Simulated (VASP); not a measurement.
# DyAg (Pm-3m) in VASP: a series of runs, part 2 of 2

VASP 6.6.1. The steps go on from the part before.

**4. Single point, PBEsol, collinear spin, ferromagnetic start**

This run uses another cell than the first one, of 24.25 Å³/atom, 1.062 times its volume.

INCAR reads:

```
SYSTEM = DyAg
PREC = Accurate ; ENCUT = 520
EDIFF = 1E-7 ; ISMEAR = -1
SIGMA = 0.1 ; LREAL = .FALSE.
LASPH = .TRUE. ; NELM = 150
ALGO = Normal ; ISIF = 2
LWAVE = .FALSE. ; LCHARG = .FALSE.
ISPIN = 2 ; MAGMOM = 3.5 0
LORBIT = 11 ; LMAXMIX = 6
GGA = PS ; NBANDS = 26
```

KPOINTS reads:

```
Automatic mesh
0
G
  6 6 6
  0 0 0
```

POSCAR reads:

```
DyAg
1.0
    3.6469940767      0.0000000000      0.0000000000
    0.0000000000      3.6469940767      0.0000000000
    0.0000000000      0.0000000000      3.6469940767
Dy Ag
1 1
Direct
    0.5000000000      0.5000000000      0.5000000000
    0.0000000000      0.0000000000      0.0000000000
```

Launch:

```sh
$ cat potpaw_PBE.64/Dy/POTCAR potpaw_PBE.64/Ag/POTCAR > POTCAR
$ mpirun -np 1 vasp_std > vasp.out
```

It took 55 s on 1 thread of Intel Xeon Platinum 8488C (Sapphire Rapids), shared host; peak memory 0.21 GiB.

Results (log left out):

```yaml
Free_energy: -12.1018 eV
Pressure: -2.0 GPa
Net_moment: 4.78 μB per cell
Site_moments: Dy +4.59; Ag +0.02 μB
Valence_electrons_inside_the_program's_atomic_spheres: Dy 17.69; Ag 9.90
```

Levels at points of the mesh, in eV from the Fermi level:
Spin up:
```
           k point  band 15  band 16  band 17  band 18  band 19  band 20  band 21  band 22
(0.00, 0.00, 0.00)    -3.18    -3.18    -2.76     0.86     0.86     4.98     4.98     4.98
(0.50, 0.00, 0.00)    -3.10    -3.08    -2.69    -2.19     0.52     1.95     1.95     4.73
(0.50, 0.50, 0.00)    -3.13    -2.80    -2.16     0.70     0.70     1.09     3.81     3.81
(0.50, 0.50, 0.50)    -3.20    -2.89    -1.22    -1.22    -1.22     2.30     6.26     6.26
```
Spin down:
| k point | band 11 | band 12 | band 13 | band 14 | band 15 | band 16 |
| --- | --- | --- | --- | --- | --- | --- |
| (0.00, 0.00, 0.00) | -0.18 | -0.01 | -0.01 | -0.01 | 0.53 | 0.53 |
| (0.50, 0.00, 0.00) | -2.16 | -0.14 | -0.01 | 0.09 | 0.09 | 0.53 |
| (0.50, 0.50, 0.00) | -0.25 | -0.05 | -0.05 | 0.10 | 0.28 | 0.28 |
| (0.50, 0.50, 0.50) | -0.97 | -0.97 | -0.52 | -0.02 | -0.02 | -0.02 |

Caveat: the magnetic or orbital state may not be the lowest; the PAW data sets were made with another functional, which shifts forces and pressure a little; spin-orbit coupling is left out, which moves the levels of the heavy elements; without U or exact exchange the f levels are misplaced, which can shift volumes.

**5. Single point, PBEsol, collinear spin, ferromagnetic start**

This run uses another cell than the first one, of 24.73 Å³/atom, 1.083 times its volume.

INCAR reads:

```
PREC     = Accurate       # precision mode
ENCUT    = 520            # plane-wave cutoff, eV
EDIFF    = 1E-6           # SCF threshold, eV
ISMEAR   = -1             # smearing method
SIGMA    = 0.1            # smearing width, eV
LREAL    = F              # projectors in reciprocal space
LASPH    = T              # aspherical terms in the spheres
NELM     = 150            # most SCF steps
ALGO     = Normal         # electronic algorithm
ISIF     = 2              # what is computed and relaxed
LWAVE    = F              # write WAVECAR
LCHARG   = T              # write CHGCAR
ISPIN    = 2              # spin polarisation
MAGMOM   = 3.5 0          # initial moments
LORBIT   = 11             # projections on sites
LMAXMIX  = 6              # l up to which the mixer works
GGA      = PS             # functional
LELF     = T              # ELF
LVHAR    = T            
NBANDS   = 26             # bands
```

KPOINTS reads:

```
Automatic mesh
0
Gamma
  6 6 6
```

POSCAR reads:

```
DyAg
1.0
    3.6706765200      0.0000000000      0.0000000000
    0.0000000000      3.6706765200      0.0000000000
    0.0000000000      0.0000000000      3.6706765200
Dy Ag
1 1
Direct
    0.5000000000      0.5000000000      0.5000000000
    0.0000000000      0.0000000000      0.0000000000
```

Launch:

```sh
$ cat potpaw_PBE.64/Dy/POTCAR potpaw_PBE.64/Ag/POTCAR > POTCAR
$ mpirun -np 1 vasp_std > vasp.out
```

It took 51 s on 1 thread of Intel Xeon Platinum 8488C (Sapphire Rapids), shared host; peak memory 0.21 GiB.

The run converged. Its results:

| Item | Value |
| --- | --- |
| Free energy | -12.0875 eV |
| Pressure | -3.0 GPa |
| Net moment | 4.77 μB per cell |
| Site moments | Dy +4.58; Ag +0.02 μB |
| Valence electrons inside the program's atomic spheres | Dy 17.68; Ag 9.89 |

Levels at points of the mesh, in eV from the Fermi level:
Spin up:
| k point | band 14 | band 15 | band 16 | band 17 | band 18 | band 19 | band 20 | band 21 | band 22 | band 23 |
| --- | --- | --- | --- | --- | --- | --- | --- | --- | --- | --- |
| (0.00, 0.00, 0.00) | -3.18 | -3.18 | -3.18 | -2.75 | 0.86 | 0.86 | 4.90 | 4.90 | 4.90 | 5.93 |
| (0.50, 0.00, 0.00) | -3.10 | -3.10 | -3.05 | -2.69 | -2.20 | 0.54 | 1.95 | 1.95 | 4.66 | 5.93 |
| (0.50, 0.50, 0.00) | -3.20 | -3.12 | -2.79 | -2.14 | 0.67 | 0.67 | 1.06 | 3.76 | 3.76 | 5.99 |
| (0.50, 0.50, 0.50) | -3.19 | -3.19 | -2.88 | -1.17 | -1.17 | -1.17 | 2.23 | 6.15 | 6.15 | 6.23 |
Spin down:
| k point | band 11 | band 12 | band 13 | band 14 | band 15 | band 16 |
| --- | --- | --- | --- | --- | --- | --- |
| (0.00, 0.00, 0.00) | -0.18 | -0.01 | -0.01 | -0.01 | 0.53 | 0.53 |
| (0.50, 0.00, 0.00) | -2.17 | -0.15 | -0.02 | 0.09 | 0.09 | 0.54 |
| (0.50, 0.50, 0.00) | -0.25 | -0.05 | -0.05 | 0.09 | 0.28 | 0.28 |
| (0.50, 0.50, 0.50) | -0.91 | -0.91 | -0.52 | -0.02 | -0.02 | -0.02 |

Caveat: the magnetic or orbital state may not be the lowest; the PAW data sets were made with another functional, which shifts forces and pressure a little; spin-orbit coupling is left out, which moves the levels of the heavy elements; without U or exact exchange the f levels are misplaced, which can shift volumes. The state reached can hang on the start; a lower one may exist.

**6. Single point, PBEsol, collinear spin, ferromagnetic start**

This run uses another cell than the first one, of 25.20 Å³/atom, 1.104 times its volume.

INCAR reads:

```
ALGO = Normal
EDIFF = 1E-6
ENCUT = 520
GGA = PS
ISIF = 2
ISMEAR = -1
ISPIN = 2
LASPH = True
LCHARG = False
LMAXMIX = 6
LORBIT = 11
LREAL = False
LWAVE = False
MAGMOM = 3.5 0
NBANDS = 26
NELM = 150
PREC = Accurate
SIGMA = 0.1
```

KPOINTS reads:

```
k-points
0
Gamma
  6 6 6
```

POSCAR reads:

```
DyAg
1.0
    3.6940572556      0.0000000000      0.0000000000
    0.0000000000      3.6940572556      0.0000000000
    0.0000000000      0.0000000000      3.6940572556
Dy Ag
1 1
Direct
    0.5000000000      0.5000000000      0.5000000000
    0.0000000000      0.0000000000      0.0000000000
```

Potentials or basis: VASP PAW PBE potentials, release 64 (Dy, Ag).

Launch:

```sh
$ cat potpaw_PBE.64/Dy/POTCAR potpaw_PBE.64/Ag/POTCAR > POTCAR
$ mpirun -np 1 vasp_std > vasp.out
```

It took 46 s on 1 thread of Intel Xeon Platinum 8488C (Sapphire Rapids), shared host; peak memory 0.21 GiB.

The run converged. Its results:

* Free energy: -12.0679 eV
* Pressure: -3.9 GPa
* Net moment: 4.76 μB per cell
* Site moments: Dy +4.58; Ag +0.01 μB
* Valence electrons inside the program's atomic spheres: Dy 17.67; Ag 9.87

Levels at points of the mesh, in eV from the Fermi level:
Spin up:
| k point | band 15 | band 16 | band 17 | band 18 | band 19 | band 20 | band 21 | band 22 |
| --- | --- | --- | --- | --- | --- | --- | --- | --- |
| (0.00, 0.00, 0.00) | -3.17 | -3.17 | -2.75 | 0.86 | 0.86 | 4.83 | 4.83 | 4.83 |
| (0.50, 0.00, 0.00) | -3.09 | -3.01 | -2.69 | -2.21 | 0.57 | 1.94 | 1.94 | 4.60 |
| (0.50, 0.50, 0.00) | -3.12 | -2.79 | -2.12 | 0.64 | 0.64 | 1.04 | 3.70 | 3.70 |
| (0.50, 0.50, 0.50) | -3.18 | -2.87 | -1.12 | -1.12 | -1.12 | 2.16 | 6.05 | 6.05 |
Spin down:
```tsv
k point	band 10	band 11	band 12	band 13	band 14	band 15	band 16	band 17
(0.00, 0.00, 0.00)	-4.49	-0.19	-0.01	-0.01	-0.01	0.53	0.53	0.53
(0.50, 0.00, 0.00)	-2.74	-2.18	-0.15	-0.02	0.08	0.08	0.54	0.60
(0.50, 0.50, 0.00)	-1.98	-0.25	-0.05	-0.05	0.09	0.28	0.28	0.64
(0.50, 0.50, 0.50)	-0.86	-0.86	-0.86	-0.51	-0.02	-0.02	-0.02	0.62
```

Caveat: the magnetic or orbital state may not be the lowest; the PAW data sets were made with another functional, which shifts forces and pressure a little; spin-orbit coupling is left out, which moves the levels of the heavy elements; without U or exact exchange the f levels are misplaced, which can shift volumes.

**7. The runs side by side**

| cell | gap on the mesh (eV) | pressure (GPa) | moment (μB) |
| --- | --- | --- | --- |
| a = 3.574 Å, 2 atoms | none | 1.7 | 4.79 |
| a = 3.623 Å, 2 atoms | none | -1.0 | 4.78 |
| a = 3.647 Å, 2 atoms | none | -2.0 | 4.78 |
| a = 3.671 Å, 2 atoms | none | -3.0 | 4.77 |
| a = 3.694 Å, 2 atoms | none | -3.9 | 4.76 |

Alike in all rows: task single point; level PBEsol; potentials or basis VASP PAW PBE potentials, release 64 (Dy, Ag); spin collinear, ferromagnetic start; k mesh 6 × 6 × 6; cutoff (eV) 520; smearing fermi-dirac 0.1 eV.

Caveats: the magnetic or orbital state may not be the lowest; the PAW data sets were made with another functional, which shifts forces and pressure a little; spin-orbit coupling is left out, which moves the levels of the heavy elements; without U or exact exchange the f levels are misplaced, which can shift volumes.

Absolute energies hang on the potentials; compare differences alone.
